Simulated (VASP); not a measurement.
# LaAg (P4/mmm) in VASP: notebook

LaAg is run at these levels: PBEsol; tasks: single point.

Program: VASP 6.6.1. These are calculated values, not measurements. Logs are shortened: lines on timing, memory, paths and dates and some standing lists are left out, and cuts for length are marked.

**1. The cell of the first run**

The structure is tetragonal, space group P4/mmm (No. 123). The conventional cell has a = 3.760 Å, b = 3.760 Å, c = 3.722 Å, α = 90.00°, β = 90.00°, γ = 90.00°. La (site symmetry 4/mmm) has 8 Ag at 3.25 Å and 6 La at 3.72 to 3.76 Å within 4.3 Å. Within 4.3 Å of Ag (site symmetry 4/mmm) lie 8 La at 3.25 Å and 6 Ag at 3.72 to 3.76 Å.

**2. Single point, PBEsol (zz strain of -1 %)**

INCAR

```
SYSTEM = LaAg
PREC = Accurate ; ENCUT = 520
EDIFF = 1E-6 ; ISMEAR = -1
SIGMA = 0.08 ; LREAL = .FALSE.
LASPH = .TRUE. ; NELM = 100
ALGO = Normal ; ISIF = 2
LWAVE = .FALSE. ; LCHARG = .TRUE.
GGA = PS ; LELF = .TRUE.
LVHAR = .TRUE. ; NBANDS = 18
```

KPOINTS

```
Automatic mesh
0
G
  9 9 9
  0 0 0
```

POSCAR

```
LaAg
1.0
    3.7600000000      0.0000000000      0.0000000000
    0.0000000000      3.7600000000      0.0000000000
    0.0000000000      0.0000000000      3.7224000000
La Ag
1 1
Direct
    0.5000000000      0.5000000000      0.5000000000
    0.0000000000      0.0000000000      0.0000000000
```

Potentials or basis: VASP PAW PBE potentials, release 64 (La, Ag).

Started as:

```
$ cat potpaw_PBE.64/La/POTCAR potpaw_PBE.64/Ag/POTCAR > POTCAR
$ mpirun -np 1 vasp_std > vasp.out
```

OUTCAR:

```text
SYSTEM = LaAg
   PREC = Accurate
   ENCUT = 520
   EDIFF = 1E-6
   ISMEAR = -1
   LREAL = .FALSE.
   LASPH = .TRUE.
   NELM = 100
   ISIF = 2
   GGA = PS

 ion  position               nearest neighbor table
   1  0.500  0.500  0.500-   2 3.25   2 3.25   2 3.25   2 3.25   2 3.25   2 3.25   2 3.25   2 3.25

   2  0.000  0.000  0.000-   1 3.25   1 3.25   1 3.25   1 3.25   1 3.25   1 3.25   1 3.25   1 3.25

  LATTYP: Found a simple tetragonal cell.
 ALAT       =     3.7600000000
 C/A-ratio  =     0.9900000000

  Lattice vectors:

 A1 = (   3.7600000000,   0.0000000000,   0.0000000000)
 A2 = (   0.0000000000,   3.7600000000,   0.0000000000)
 A3 = (   0.0000000000,   0.0000000000,   3.7224000000)

Analysis of symmetry for initial positions (statically):
=====================================================================
 Subroutine PRICEL returns:
 Original cell was already a primitive cell.

 Routine SETGRP: Setting up the symmetry group for a
 simple tetragonal supercell.

 Subroutine GETGRP returns: Found 16 space group operations
 (whereof 16 operations were pure point group operations)
 out of a pool of 16 trial point group operations.

The static configuration has the point symmetry D_4h.

Analysis of symmetry for dynamics (positions and initial velocities):
=====================================================================
 Subroutine PRICEL returns:
 Original cell was already a primitive cell.

 Routine SETGRP: Setting up the symmetry group for a
 simple tetragonal supercell.

 Subroutine GETGRP returns: Found 16 space group operations
 (whereof 16 operations were pure point group operations)
 out of a pool of 16 trial point group operations.

The dynamic configuration has the point symmetry D_4h.

 Subroutine INISYM returns: Found 16 space group operations
 (whereof 16 operations are pure point group operations),
 and found     1 'primitive' translations

----------------------------------------------------------------------------------------

                                     Primitive cell

  volume of cell :      52.6258

  direct lattice vectors                    reciprocal lattice vectors
     3.760000000  0.000000000  0.000000000     0.265957447  0.000000000  0.000000000
     0.000000000  3.760000000  0.000000000     0.000000000  0.265957447  0.000000000
     0.000000000  0.000000000  3.722400000     0.000000000  0.000000000  0.268643886

  length of vectors
     3.760000000  3.760000000  3.722400000     0.265957447  0.265957447  0.268643886

  position of ions in fractional coordinates (direct lattice)
     0.500000000  0.500000000  0.500000000
     0.000000000  0.000000000  0.000000000

  ion indices of the primitive-cell ions
   primitive index   ion index
                 1           1
                 2           2

----------------------------------------------------------------------------------------

 KPOINTS: Automatic mesh

Automatic generation of k-mesh.
 Grid dimensions read from file:
 generate k-points for:    9    9    9

 Generating k-lattice:

  Cartesian coordinates                     Fractional coordinates (reciprocal lattice)
     0.029550827  0.000000000  0.000000000     0.111111111  0.000000000  0.000000000
     0.000000000  0.029550827  0.000000000     0.000000000  0.111111111  0.000000000
     0.000000000  0.000000000  0.029849321     0.000000000  0.000000000  0.111111111

  Length of vectors
     0.029550827  0.029550827  0.029849321

  Shift w.r.t. Gamma in fractional coordinates (k-lattice)
     0.000000000  0.000000000  0.000000000

 Subroutine IBZKPT returns following result:
 ===========================================

 Found     75 irreducible k-points:

 Following reciprocal coordinates:
            Coordinates               Weight
  0.000000  0.000000  0.000000      1.000000
  0.111111  0.000000  0.000000      4.000000
  0.222222  0.000000  0.000000      4.000000
  0.333333  0.000000  0.000000      4.000000
  0.444444  0.000000  0.000000      4.000000
  0.111111  0.111111  0.000000      4.000000
[... 16 lines left out ...]
  0.333333  0.111111  0.111111     16.000000
  0.444444  0.111111  0.111111     16.000000
 [... further k-points ...]
   k-points           NKPTS =     75   k-points in BZ     NKDIM =     75   number of bands    NBANDS=     18
   number of dos      NEDOS =    301   number of ions     NIONS =      2
   total plane-waves  NPLWV =  21952
   dimension x,y,z NGX =    28 NGY =   28 NGZ =   28
   dimension x,y,z NGXF=    56 NGYF=   56 NGZF=   56
   ions per type =               1   1
   NGX,Y,Z   is equivalent  to a cutoff of  12.38, 12.38, 12.51 a.u.
   NGXF,Y,Z  is equivalent  to a cutoff of  24.76, 24.76, 25.01 a.u.
 SYSTEM =  LaAg
   PREC   = accura    normal or accurate (medium, high low for compatibility)
   ISTART =      0    job   : 0-new  1-cont  2-samecut
   ICHARG =      2    charge: 1-file 2-atom 10-const
   ISPIN  =      1    spin polarized calculation?
   LNONCOLLINEAR =      F non collinear calculations
   LSORBIT =      F    spin-orbit coupling
   LASPH  =      T    aspherical Exc in radial PAW
   ENCUT  =  520.0 eV  38.22 Ry    6.18 a.u.   6.99  6.99  6.92*2*pi/ulx,y,z
   NELM   =    100;   NELMIN=  2; NELMDL= -5     # of ELM steps
   EDIFF  = 0.1E-05   stopping-criterion for ELM
   LREAL  =      F    real-space projection
   EDIFFG = 0.1E-04   stopping-criterion for IOM
   NSW    =      0    number of steps for IOM
   IBRION =     -1    ionic relax: 0-MD 1-quasi-New 2-CG
   NFREE  =      0    steps in history (QN), initial steepest desc. (CG)
   ISIF   =      2    stress and relaxation
   ISYM   =      2    0-nonsym 1-usesym 2-fastsym
   POTIM  = 0.5000    time-step for ionic-motion
   TEBEG  =    0.0;   TEEND  =   0.0 temperature during run
   PSTRESS=    0.0 pullay stress
   NELECT =      22.0000    total number of electrons
   NUPDOWN=      -1.0000    fix difference up-down
   EMIN   =  10.00;   EMAX   =-10.00  energy-range for DOS
   EFERMI =   0.00;   METHOD = LEGACY
   ISMEAR =    -1;   SIGMA  =   0.08  broadening in eV -4-tet -1-fermi 0-gaus
   EFERMI_NEDOS =   21; number of points for ismear=-14 and -15
   IALGO  =     38    algorithm
   IMIX   =      4    mixing-type and parameters
     AMIX     =   0.40;   BMIX     =  1.00
     AMIX_MAG =   1.60;   BMIX_MAG =  1.00
  volume/ion in A,a.u.               =      26.31       177.57
  Fermi-wavevector in a.u.,A,eV,Ry     =   1.224098  2.313210 20.387182  1.498416
  Thomas-Fermi vector in A             =   2.359185
   LORBIT       =      0    0 simple, 1 ext, 2 COOP (PROOUT), +10 PAW based schemes
   GGA     = PS    functional components
   LHFCALC =     F    Hartree Fock is set to
   AEXX    =    0.0000 exact exchange contribution
   IVDW    =     0    specifies the selected vdW correction
   LEPSILON=     F    determine dielectric tensor
   LRPA    =     F    only Hartree local field effects (RPA)
 non-spin polarized calculation
  energy-cutoff  :      520.00
  volume of cell :       52.63
 maximum number of plane-waves:      1431
 NGX is ok and might be reduce to    28
   NGX = 13   NGY = 13   NGZ = 13

 number of electron      21.9999987 magnetization

 Free energy of the ion-electron system (eV)
  ---------------------------------------------------
  ext. energy  EPLUGINS =         0.00000000
  ---------------------------------------------------
  free energy    TOTEN  =        -9.12927670 eV

  energy without entropy =       -9.09105173  energy(sigma->0) =       -9.11016422

 E-fermi :   8.3641     XC(G=0): -10.7016

 val. band max:        8.3461462185   @ k =   0.2222   0.2222   0.4444
 cond. band min:       8.3889665741   @ k =   0.4444   0.2222   0.2222
 fundamental gap:      0.0428203557
 Fermi energy:         8.3640832112

 k-point     1 :       0.0000    0.0000    0.0000
  band No.  band energies     occupation
      1     -24.6065      2.00000
      2      -7.9519      2.00000
      3      -7.9519      2.00000
      4      -7.9191      2.00000
      5       2.9987      2.00000
      6       3.0024      2.00000
[... 10 lines left out ...]
     17      10.1355      0.00000
     18      10.1497      0.00000

 k-point     2 :       0.1111    0.0000    0.0000
  band No.  band energies     occupation
      1     -24.5987      2.00000
      2      -8.0573      2.00000
      3      -7.9451      2.00000
      4      -7.9123      2.00000
      5       3.0299      2.00000
      6       3.0835      2.00000
[... 10 lines left out ...]
     17      10.1517      0.00000
     18      10.1673      0.00000

 k-point     3 :       0.2222    0.0000    0.0000
  band No.  band energies     occupation
      1     -24.5788      2.00000
      2      -8.3118      2.00000
      3      -7.9278      2.00000
      4      -7.8951      2.00000
      5       3.1029      2.00000
      6       3.2942      2.00000
[... 10 lines left out ...]
     17      10.1976      0.00000
     18      10.2137      0.00000

 k-point     4 :       0.3333    0.0000    0.0000
  band No.  band energies     occupation
      1     -24.5560      2.00000
      2      -8.5826      2.00000
      3      -7.9080      2.00000
      4      -7.8754      2.00000
      5       3.1898      2.00000
      6       3.5291      2.00000
[... 375 lines left out ...]
      4      -7.9911      2.00000
      5       3.2107      2.00000
      6       3.3532      2.00000
[... 10 lines left out ...]
     17      10.2632      0.00000
     18      10.2700      0.00000

 k-point    23 :       0.3333    0.1111    0.1111
  band No.  band energies     occupation
      1     -24.5405      2.00000
      2      -8.5514      2.00000
      3      -7.9917      2.00000
      4      -7.9678      2.00000
      5       3.2693      2.00000
      6       3.4924      2.00000
[... 10 lines left out ...]
     17      10.2928      0.00000
     18      10.3079      0.00000

 k-point    24 :       0.4444    0.1111    0.1111
  band No.  band energies     occupation
      1     -24.5258      2.00000
      2      -8.7147      2.00000
      3      -7.9751      2.00000
      4      -7.9518      2.00000
      5       3.3087      2.00000
      6       3.4912      2.00000
[... 10 lines left out ...]
     17      10.2838      0.00000
     18      10.3237      0.00000

 [... further k-points ...]
[... 5 lines left out ...]
  --------------------------------------------------------------------------------------
  -------------------------------------------------------------------------------------
  Total        0.0382679      0.0382679      0.1011444      0.0000000      0.0000000     -0.0000000
  in kB        1.1650561      1.1650561      3.0793112      0.0000000      0.0000000     -0.0000000
  external PRESSURE =       1.8031411 kB  Pullay stress =       0.0000000 kB

 VOLUME and BASIS-vectors are now :
 -----------------------------------------------------------------------------
  energy-cutoff  :      520.00
  volume of cell :       52.63
      direct lattice vectors                 reciprocal lattice vectors
     3.760000000  0.000000000  0.000000000     0.265957447  0.000000000  0.000000000
     0.000000000  3.760000000  0.000000000     0.000000000  0.265957447  0.000000000
     0.000000000  0.000000000  3.722400000     0.000000000  0.000000000  0.268643886

 POSITION                                       TOTAL-FORCE (eV/Angst)
 -----------------------------------------------------------------------------------
      1.88000      1.88000      1.86120         0.000000      0.000000      0.000000
      0.00000      0.00000      0.00000         0.000000      0.000000      0.000000
 -----------------------------------------------------------------------------------
    total drift:                               -0.000000      0.000000      0.000000

  FREE ENERGIE OF THE ION-ELECTRON SYSTEM (eV)
  ---------------------------------------------------
  free  energy   TOTEN  =        -9.1292767025 eV

  energy  without entropy=       -9.0910517275  energy(sigma->0) =       -9.11016422
```

It took 61 s on 1 thread of Intel Xeon Platinum 8259CL at 2.50GHz (Skylake/Cascade Lake), shared host; peak memory 0.23 GiB.

What came out:

```yaml
Free_energy: -9.1293 eV
Pressure: 0.2 GPa
Band_gap_on_the_k_mesh: zero (bands 11 and 12 overlap by 2.17 eV)
```

Caveat: the cell differs from its parent crystal (zz strain of -1 %); the PAW data sets were made with another functional, which shifts forces and pressure a little; spin-orbit coupling is left out, which moves the levels of the heavy elements.

**3. Single point, PBEsol (zz strain of +1 %)**

INCAR

```
  ALGO = Normal
  EDIFF = 1E-7
  ENCUT = 520
  GGA = PS
  ISIF = 2
  ISMEAR = -1
  LASPH = T
  LCHARG = F
  LREAL = F
  LWAVE = F
  NBANDS = 18
  NELM = 60
  PREC = Accurate
  SIGMA = 0.08
```

KPOINTS

```
k-points
0
Gamma
  9 9 9
```

POSCAR, as its differences from that of step 2:

```diff
@@ -4,3 +4,3 @@
     0.0000000000      3.7600000000      0.0000000000
-    0.0000000000      0.0000000000      3.7224000000
+    0.0000000000      0.0000000000      3.7976000000
 La Ag
```

Potentials or basis: VASP PAW PBE potentials, release 64 (La, Ag).

Started as:

```
$ cat potpaw_PBE.64/La/POTCAR potpaw_PBE.64/Ag/POTCAR > POTCAR
$ mpirun -np 1 vasp_std > vasp.out
```

Wall time 62 s (1 thread of Intel Xeon Platinum 8259CL at 2.50GHz (Skylake/Cascade Lake), shared host); peak memory 0.23 GiB.

The run converged. Its results:

| Property | Result |
| --- | --- |
| Free energy | -9.1271 eV |
| Pressure | -0.9 GPa |
| Band gap on the k mesh | zero (bands 11 and 12 overlap by 2.10 eV) |

Stress tensor (GPa, compression positive):
```
-0.86  0.00  0.00
 0.00 -0.86  0.00
 0.00  0.00 -1.08
```

Levels at points of the mesh, in eV from the Fermi level:
```csv
k point,band 9,band 10,band 11,band 12,band 13,band 14
"(0.00, 0.00, 0.00)",-4.64,-4.62,0.17,0.21,1.68,1.70
```

Caveat: the cell differs from its parent crystal (zz strain of +1 %); the PAW data sets were made with another functional, which shifts forces and pressure a little; spin-orbit coupling is left out, which moves the levels of the heavy elements.

**4. Single point, PBEsol (zz strain of +2 %)**

INCAR

```
PREC = Accurate
ENCUT = 520
EDIFF = 1E-6
ISMEAR = -1
SIGMA = 0.08
LREAL = F
LASPH = T
NELM = 60
ALGO = Normal
ISIF = 2
LWAVE = F
LCHARG = T
GGA = PS
LELF = T
LVHAR = T
NBANDS = 18
```

KPOINTS

```
regular mesh
0
Gamma
  9 9 9
```

POSCAR, as its differences from that of step 3:

```diff
@@ -4,3 +4,3 @@
     0.0000000000      3.7600000000      0.0000000000
-    0.0000000000      0.0000000000      3.7976000000
+    0.0000000000      0.0000000000      3.8352000000
 La Ag
```

Started as:

```
$ cat potpaw_PBE.64/La/POTCAR potpaw_PBE.64/Ag/POTCAR > POTCAR
$ mpirun -np 1 vasp_std > vasp.out
```

Run time: 63 s. Hardware: 1 thread of Intel Xeon Platinum 8259CL at 2.50GHz (Skylake/Cascade Lake), shared host; peak memory 0.24 GiB.

It converged, with:

```
Free energy            : -9.1225 eV
Pressure               : -1.5 GPa
Band gap on the k mesh : zero (bands 11 and 12 overlap by 2.03 eV)
```

Stress tensor (GPa, compression positive):
```
-1.32  0.00  0.00
 0.00 -1.32  0.00
 0.00  0.00 -1.77
```

Levels at points of the mesh, in eV from the Fermi level:
```tsv
k point	band 7	band 8	band 9	band 10	band 11	band 12	band 13	band 14	band 15	band 16
(0.00, 0.00, 0.00)	-5.22	-4.62	-4.62	-4.58	0.15	0.22	1.64	1.68	1.68	1.68
```

Caveat: the cell differs from its parent crystal (zz strain of +2 %); the PAW data sets were made with another functional, which shifts forces and pressure a little; spin-orbit coupling is left out, which moves the levels of the heavy elements.

**5. Overview**

```tsv
cell	gap on the mesh (eV)	pressure (GPa)
a = 3.760, b = 3.760, c = 3.722 Å, 2 atoms	none	0.2
a = 3.760, b = 3.760, c = 3.798 Å, 2 atoms	none	-0.9
a = 3.760, b = 3.760, c = 3.835 Å, 2 atoms	none	-1.5
```

Alike in all rows: task single point; level PBEsol; potentials or basis VASP PAW PBE potentials, release 64 (La, Ag); no spin polarisation; k mesh 9 × 9 × 9; cutoff (eV) 520; smearing fermi-dirac 0.08 eV.

Caveats: the PAW data sets were made with another functional, which shifts forces and pressure a little; spin-orbit coupling is left out, which moves the levels of the heavy elements.

Total energies depend on the potentials used, so only differences within one code and one set of settings carry meaning.
